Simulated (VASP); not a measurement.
# CsO2 (Cmmm) in VASP: single point with r2SCAN

Aim: the single point of CsO2 with r2SCAN.

Program: VASP 6.6.1. These are calculated values, not measurements. Logs are shortened: lines on timing, memory, paths and dates and some standing lists are left out, and cuts for length are marked.

## 1. The cell of the first run

It takes space group Cmmm (No. 65, orthorhombic). Conventional cell: a = 4.794 Å, b = 6.539 Å, c = 4.008 Å, α = 90.00°, β = 90.00°, γ = 90.00°. Cs (site symmetry mmm) has 12 O at 3.20 to 3.28 Å and 6 Cs at 4.01 to 4.05 Å within 4.2 Å. O (site symmetry m2m) has 1 O at 1.35 Å within 1.8 Å.

## 2. Single point, r2SCAN

The input, POSCAR:

```
CsO2
1.0
    2.3968710000     -3.2692550000      0.0000000000
    2.3968710000      3.2692550000      0.0000000000
    0.0000000000      0.0000000000      4.0077150000
Cs O
1 2
Direct
    0.5000000000      0.5000000000      0.0000000000
    0.1030810000      0.8969190000      0.5000000000
    0.8969190000      0.1030810000      0.5000000000
```

The input, INCAR.step1:

```
ALGO = Normal
EDIFF = 1E-4
ENCUT = 520
GGA = PE
ISMEAR = 0
LASPH = T
LCHARG = F
LREAL = F
LWAVE = T
NBANDS = 18
NELM = 100
PREC = Accurate
SIGMA = 0.15
```

The input, INCAR.step2:

```
ALGO = Normal
EDIFF = 1E-6
ENCUT = 520
ISIF = 2
ISMEAR = 0
ISTART = 1
LASPH = T
LCHARG = T
LELF = T
LMIXTAU = T
LREAL = F
LVHAR = T
LWAVE = F
METAGGA = R2SCAN
NBANDS = 18
NELM = 100
PREC = Accurate
SIGMA = 0.15
```

The input, KPOINTS:

```
k-points
0
Gamma
  6 6 6
```

Potentials or basis: VASP PAW PBE potentials, release 64 (Cs_sv, O).

Run with:

```
> cat potpaw_PBE.64/Cs_sv/POTCAR potpaw_PBE.64/O/POTCAR > POTCAR
> cp INCAR.step1 INCAR
> mpirun -np 1 vasp_std > vasp.out
> cp INCAR.step2 INCAR
> mpirun -np 1 vasp_std > vasp.out
```

OUTCAR:

```text
EDIFF = 1E-6
   ENCUT = 520
   ISIF = 2
   ISMEAR = 0
   ISTART = 1
   LASPH = T
   LREAL = F
   METAGGA = R2SCAN
   NELM = 100
   PREC = Accurate

 ion  position               nearest neighbor table
   1  0.500  0.500  0.000-
   2  0.103  0.897  0.500-   3 1.35
   3  0.897  0.103  0.500-   2 1.35

  LATTYP: Found a base centered orthorhombic cell.
 ALAT       =     4.7937420000
 B/A-ratio  =     1.3639678564
 C/A-ratio  =     0.8360305999

  Lattice vectors:

 A1 = (   2.3968710000,  -3.2692550000,   0.0000000000)
 A2 = (   2.3968710000,   3.2692550000,   0.0000000000)
 A3 = (   0.0000000000,   0.0000000000,   4.0077150000)

Analysis of symmetry for initial positions (statically):
=====================================================================
 Subroutine PRICEL returns:
 Original cell was already a primitive cell.

 Routine SETGRP: Setting up the symmetry group for a
 base centered orthorhombic supercell.

 Subroutine GETGRP returns: Found  8 space group operations
 (whereof  8 operations were pure point group operations)
 out of a pool of  8 trial point group operations.

The static configuration has the point symmetry D_2h.

Analysis of symmetry for dynamics (positions and initial velocities):
=====================================================================
 Subroutine PRICEL returns:
 Original cell was already a primitive cell.

 Routine SETGRP: Setting up the symmetry group for a
 base centered orthorhombic supercell.

 Subroutine GETGRP returns: Found  8 space group operations
 (whereof  8 operations were pure point group operations)
 out of a pool of  8 trial point group operations.

The dynamic configuration has the point symmetry D_2h.

 Subroutine INISYM returns: Found  8 space group operations
 (whereof  8 operations are pure point group operations),
 and found     1 'primitive' translations

----------------------------------------------------------------------------------------

                                     Primitive cell

  volume of cell :      62.8088

  direct lattice vectors                    reciprocal lattice vectors
     2.396871000 -3.269255000  0.000000000     0.208605302 -0.152940043  0.000000000
     2.396871000  3.269255000  0.000000000     0.208605302  0.152940043  0.000000000
     0.000000000  0.000000000  4.007715000     0.000000000  0.000000000  0.249518741

  length of vectors
     4.053766008  4.053766008  4.007715000     0.258663544  0.258663544  0.249518741

  position of ions in fractional coordinates (direct lattice)
     0.500000000  0.500000000  0.000000000
     0.103081000  0.896919000  0.500000000
     0.896919000  0.103081000  0.500000000

  ion indices of the primitive-cell ions
   primitive index   ion index
                 1           1
                 2           2
                 3           3

----------------------------------------------------------------------------------------

 KPOINTS: k-points

Automatic generation of k-mesh.
 Grid dimensions read from file:
 generate k-points for:    6    6    6

 Generating k-lattice:

  Cartesian coordinates                     Fractional coordinates (reciprocal lattice)
     0.034767550 -0.025490007  0.000000000     0.166666667  0.000000000  0.000000000
     0.034767550  0.025490007  0.000000000     0.000000000  0.166666667  0.000000000
     0.000000000  0.000000000  0.041586457     0.000000000  0.000000000  0.166666667

  Length of vectors
     0.043110591  0.043110591  0.041586457

  Shift w.r.t. Gamma in fractional coordinates (k-lattice)
     0.000000000  0.000000000  0.000000000

 Subroutine IBZKPT returns following result:
 ===========================================

 Found     52 irreducible k-points:

 Following reciprocal coordinates:
            Coordinates               Weight
  0.000000  0.000000  0.000000      1.000000
  0.166667 -0.000000  0.000000      4.000000
  0.333333 -0.000000  0.000000      4.000000
  0.500000 -0.000000  0.000000      2.000000
  0.166667  0.166667  0.000000      2.000000
  0.333333  0.166667  0.000000      4.000000
[... 16 lines left out ...]
  0.333333  0.333333  0.166667      4.000000
  0.500000  0.333333  0.166667      8.000000
 [... further k-points ...]
   k-points           NKPTS =     52   k-points in BZ     NKDIM =     52   number of bands    NBANDS=     18
   number of dos      NEDOS =    301   number of ions     NIONS =      3
   total plane-waves  NPLWV =  27000
   dimension x,y,z NGX =    30 NGY =   30 NGZ =   30
   dimension x,y,z NGXF=    60 NGYF=   60 NGZF=   60
   ions per type =               1   2
   NGX,Y,Z   is equivalent  to a cutoff of  12.30, 12.30, 12.44 a.u.
   NGXF,Y,Z  is equivalent  to a cutoff of  24.61, 24.61, 24.89 a.u.
 SYSTEM =  unknown system
   PREC   = accura    normal or accurate (medium, high low for compatibility)
   ISTART =      1    job   : 0-new  1-cont  2-samecut
   ICHARG =      0    charge: 1-file 2-atom 10-const
   ISPIN  =      1    spin polarized calculation?
   LNONCOLLINEAR =      F non collinear calculations
   LSORBIT =      F    spin-orbit coupling
   LASPH  =      T    aspherical Exc in radial PAW
   ENCUT  =  520.0 eV  38.22 Ry    6.18 a.u.   7.54  7.54  7.45*2*pi/ulx,y,z
   NELM   =    100;   NELMIN=  2; NELMDL=  0     # of ELM steps
   EDIFF  = 0.1E-05   stopping-criterion for ELM
   LREAL  =      F    real-space projection
   EDIFFG = 0.1E-04   stopping-criterion for IOM
   NSW    =      0    number of steps for IOM
   IBRION =     -1    ionic relax: 0-MD 1-quasi-New 2-CG
   NFREE  =      0    steps in history (QN), initial steepest desc. (CG)
   ISIF   =      2    stress and relaxation
   ISYM   =      2    0-nonsym 1-usesym 2-fastsym
   POTIM  = 0.5000    time-step for ionic-motion
   TEBEG  =    0.0;   TEEND  =   0.0 temperature during run
   PSTRESS=    0.0 pullay stress
   NELECT =      21.0000    total number of electrons
   NUPDOWN=      -1.0000    fix difference up-down
   EMIN   =  10.00;   EMAX   =-10.00  energy-range for DOS
   EFERMI =   0.00;   METHOD = LEGACY
   ISMEAR =     0;   SIGMA  =   0.15  broadening in eV -4-tet -1-fermi 0-gaus
   EFERMI_NEDOS =   21; number of points for ismear=-14 and -15
   IALGO  =     38    algorithm
   IMIX   =      4    mixing-type and parameters
     AMIX     =   0.40;   BMIX     =  1.00
     AMIX_MAG =   1.60;   BMIX_MAG =  1.00
  volume/ion in A,a.u.               =      20.94       141.28
  Fermi-wavevector in a.u.,A,eV,Ry     =   1.136252  2.147204 17.566042  1.291068
  Thomas-Fermi vector in A             =   2.272957
   LORBIT       =      0    0 simple, 1 ext, 2 COOP (PROOUT), +10 PAW based schemes
   METAGGA = R2SCAN    functional components
   LHFCALC =     F    Hartree Fock is set to
   AEXX    =    0.0000 exact exchange contribution
   IVDW    =     0    specifies the selected vdW correction
   LEPSILON=     F    determine dielectric tensor
   LRPA    =     F    only Hartree local field effects (RPA)
 non-spin polarized calculation
 Gauss-broadening in eV      SIGMA  =   0.15
  energy-cutoff  :      520.00
  volume of cell :       62.81
 maximum number of plane-waves:      1716
   NGX = 15   NGY = 15   NGZ = 15

 number of electron      20.9999995 magnetization

 Free energy of the ion-electron system (eV)
  ---------------------------------------------------
  ext. energy  EPLUGINS =         0.00000000
  ---------------------------------------------------
  free energy    TOTEN  =       -39.45687775 eV

  energy without entropy =      -39.40136892  energy(sigma->0) =      -39.42912333

 E-fermi :   1.1293     XC(G=0):  -9.3346

 val. band max:        1.1248746592   @ k =  -0.3333   0.1667   0.0000
 cond. band min:       1.1331956748   @ k =  -0.1667   0.1667   0.1667
 fundamental gap:      0.0083210156
 Fermi energy:         1.1292772563

 k-point     1 :       0.0000    0.0000    0.0000
  band No.  band energies     occupation
      1     -23.1440      2.00000
      2     -20.3571      2.00000
      3     -13.6230      2.00000
      4      -6.7946      2.00000
      5      -6.7281      2.00000
      6      -6.3192      2.00000
[... 10 lines left out ...]
     17      10.6593      0.00000
     18      11.4363      0.00000

 k-point     2 :       0.1667   -0.0000    0.0000
  band No.  band energies     occupation
      1     -23.1220      2.00000
      2     -20.3579      2.00000
      3     -13.6697      2.00000
      4      -6.8887      2.00000
      5      -6.6405      2.00000
      6      -6.5265      2.00000
[... 10 lines left out ...]
     17      10.5695      0.00000
     18      11.1057      0.00000

 k-point     3 :       0.3333   -0.0000    0.0000
  band No.  band energies     occupation
      1     -23.0771      2.00000
      2     -20.3605      2.00000
      3     -13.7610      2.00000
      4      -7.3074      2.00000
      5      -6.5052      2.00000
      6      -6.4411      2.00000
[... 10 lines left out ...]
     17      10.5972      0.00000
     18      11.2008      0.00000

 k-point     4 :       0.5000   -0.0000    0.0000
  band No.  band energies     occupation
      1     -23.0542      2.00000
      2     -20.3623      2.00000
      3     -13.8055      2.00000
      4      -7.5162      2.00000
      5      -6.4402      2.00000
      6      -6.3245      2.00000
[... 10 lines left out ...]
     17      10.7883      0.00000
     18      11.3327      0.00000

 k-point     5 :       0.1667    0.1667    0.0000
  band No.  band energies     occupation
      1     -23.0933      2.00000
      2     -20.3668      2.00000
      3     -13.7334      2.00000
      4      -6.7956      2.00000
      5      -6.5953      2.00000
      6      -6.5104      2.00000
[... 10 lines left out ...]
     17      10.6987      0.00000
     18      10.9617      0.00000

 k-point     6 :       0.3333    0.1667    0.0000
  band No.  band energies     occupation
      1     -23.0562      2.00000
      2     -20.3553      2.00000
      3     -13.8359      2.00000
      4      -7.1780      2.00000
      5      -6.6139      2.00000
      6      -6.3412      2.00000
[... 10 lines left out ...]
     17      10.9848      0.00000
     18      11.2829      0.00000

 k-point     7 :       0.5000    0.1667    0.0000
  band No.  band energies     occupation
      1     -23.0483      2.00000
      2     -20.3343      2.00000
      3     -13.8750      2.00000
      4      -7.4599      2.00000
      5      -6.6790      2.00000
      6      -6.3206      2.00000
[... 10 lines left out ...]
     17      10.7262      0.00000
     18      12.4657      0.00000

 k-point     8 :      -0.3333    0.1667    0.0000
  band No.  band energies     occupation
      1     -23.0778      2.00000
      2     -20.3249      2.00000
      3     -13.8138      2.00000
      4      -7.3318      2.00000
      5      -6.8349      2.00000
      6      -6.4731      2.00000
[... 10 lines left out ...]
     17      10.4671      0.00000
     18      10.7159      0.00000
[... 229 lines left out ...]
     17      10.5623      0.00000
     18      11.1638      0.00000

 k-point    20 :       0.5000    0.1667    0.1667
  band No.  band energies     occupation
      1     -23.0433      2.00000
      2     -20.3104      2.00000
      3     -13.8712      2.00000
      4      -7.4881      2.00000
      5      -6.7190      2.00000
      6      -6.5889      2.00000
[... 10 lines left out ...]
     17      10.3875      0.00000
     18      12.5017      0.00000

 k-point    21 :      -0.3333    0.1667    0.1667
  band No.  band energies     occupation
      1     -23.0684      2.00000
      2     -20.3107      2.00000
      3     -13.8142      2.00000
      4      -7.3119      2.00000
      5      -6.8105      2.00000
      6      -6.6202      2.00000
[... 10 lines left out ...]
     17      10.1072      0.00000
     18      10.7223      0.00000

 k-point    22 :      -0.1667    0.1667    0.1667
  band No.  band energies     occupation
      1     -23.1008      2.00000
      2     -20.3314      2.00000
      3     -13.7118      2.00000
      4      -6.8675      2.00000
      5      -6.8507      2.00000
      6      -6.7921      2.00000
[... 10 lines left out ...]
     17      10.1339      0.00000
     18      10.5034      0.00000

 k-point    23 :       0.3333    0.3333    0.1667
  band No.  band energies     occupation
      1     -23.0316      2.00000
      2     -20.2897      2.00000
      3     -13.9453      2.00000
      4      -7.1984      2.00000
      5      -7.0338      2.00000
      6      -6.6445      2.00000
[... 10 lines left out ...]
     17      10.3272      0.00000
     18      11.4469      0.00000

 k-point    24 :       0.5000    0.3333    0.1667
  band No.  band energies     occupation
      1     -23.0301      2.00000
      2     -20.2589      2.00000
      3     -13.9957      2.00000
      4      -7.3597      2.00000
      5      -7.0706      2.00000
      6      -6.5547      2.00000
[... 10 lines left out ...]
     17      10.2387      0.00000
     18      12.9396      0.00000

 [... further k-points ...]

------------------------ aborting loop because EDIFF is reached ----------------------------------------

  FORCE on cell =-STRESS in cart. coord.  units (eV):
  Direction    XX          YY          ZZ          XY          YZ          ZX
  --------------------------------------------------------------------------------------
  -------------------------------------------------------------------------------------
  Total       -0.1563878     -0.3015741     -0.5525254      0.0000000      0.0000000      0.0000000
  in kB       -3.9892679     -7.6927977    -14.0942693      0.0000000      0.0000000      0.0000000
  external PRESSURE =      -8.5921116 kB  Pullay stress =       0.0000000 kB

 VOLUME and BASIS-vectors are now :
 -----------------------------------------------------------------------------
  energy-cutoff  :      520.00
  volume of cell :       62.81
      direct lattice vectors                 reciprocal lattice vectors
     2.396871000 -3.269255000  0.000000000     0.208605302 -0.152940043  0.000000000
     2.396871000  3.269255000  0.000000000     0.208605302  0.152940043  0.000000000
     0.000000000  0.000000000  4.007715000     0.000000000  0.000000000  0.249518741

 POSITION                                       TOTAL-FORCE (eV/Angst)
 -----------------------------------------------------------------------------------
      2.39687      0.00000      0.00000        -0.000000     -0.000000     -0.000000
      2.39687      2.59526      2.00386         0.000000     -0.069176      0.000000
      2.39687     -2.59526      2.00386         0.000000      0.069176     -0.000000
 -----------------------------------------------------------------------------------
    total drift:                                0.000000      0.000000     -0.000000

  FREE ENERGIE OF THE ION-ELECTRON SYSTEM (eV)
  ---------------------------------------------------
  free  energy   TOTEN  =       -39.4568777475 eV

  energy  without entropy=      -39.4013689196  energy(sigma->0) =      -39.42912333
```

Wall time 5.2 min (1 thread of AMD EPYC 7R43 (Zen 3), shared host); peak memory 0.16 GiB.

Results:

| Quantity | Value |
| --- | --- |
| Free energy | -39.4569 eV |
| Pressure | -0.9 GPa |
| Largest force | 0.069 eV/Å |
| Band gap on the k mesh | zero (an odd number of electrons rules out a gap without spin polarisation) |

Forces on the atoms (eV/Å):
```
Cs   0.000  0.000  0.000
O    0.000 -0.069  0.000
O    0.000  0.069  0.000
```

Stress tensor (GPa, compression positive):
```
-0.40  0.00  0.00
 0.00 -0.77  0.00
 0.00  0.00 -1.41
```

Caveat: the PAW data sets were made with another functional, which shifts forces and pressure a little; spin-orbit coupling is left out, which moves the levels of the heavy elements; an odd number of electrons without spin polarisation forces a metal; a magnetic or distorted state may lie lower.
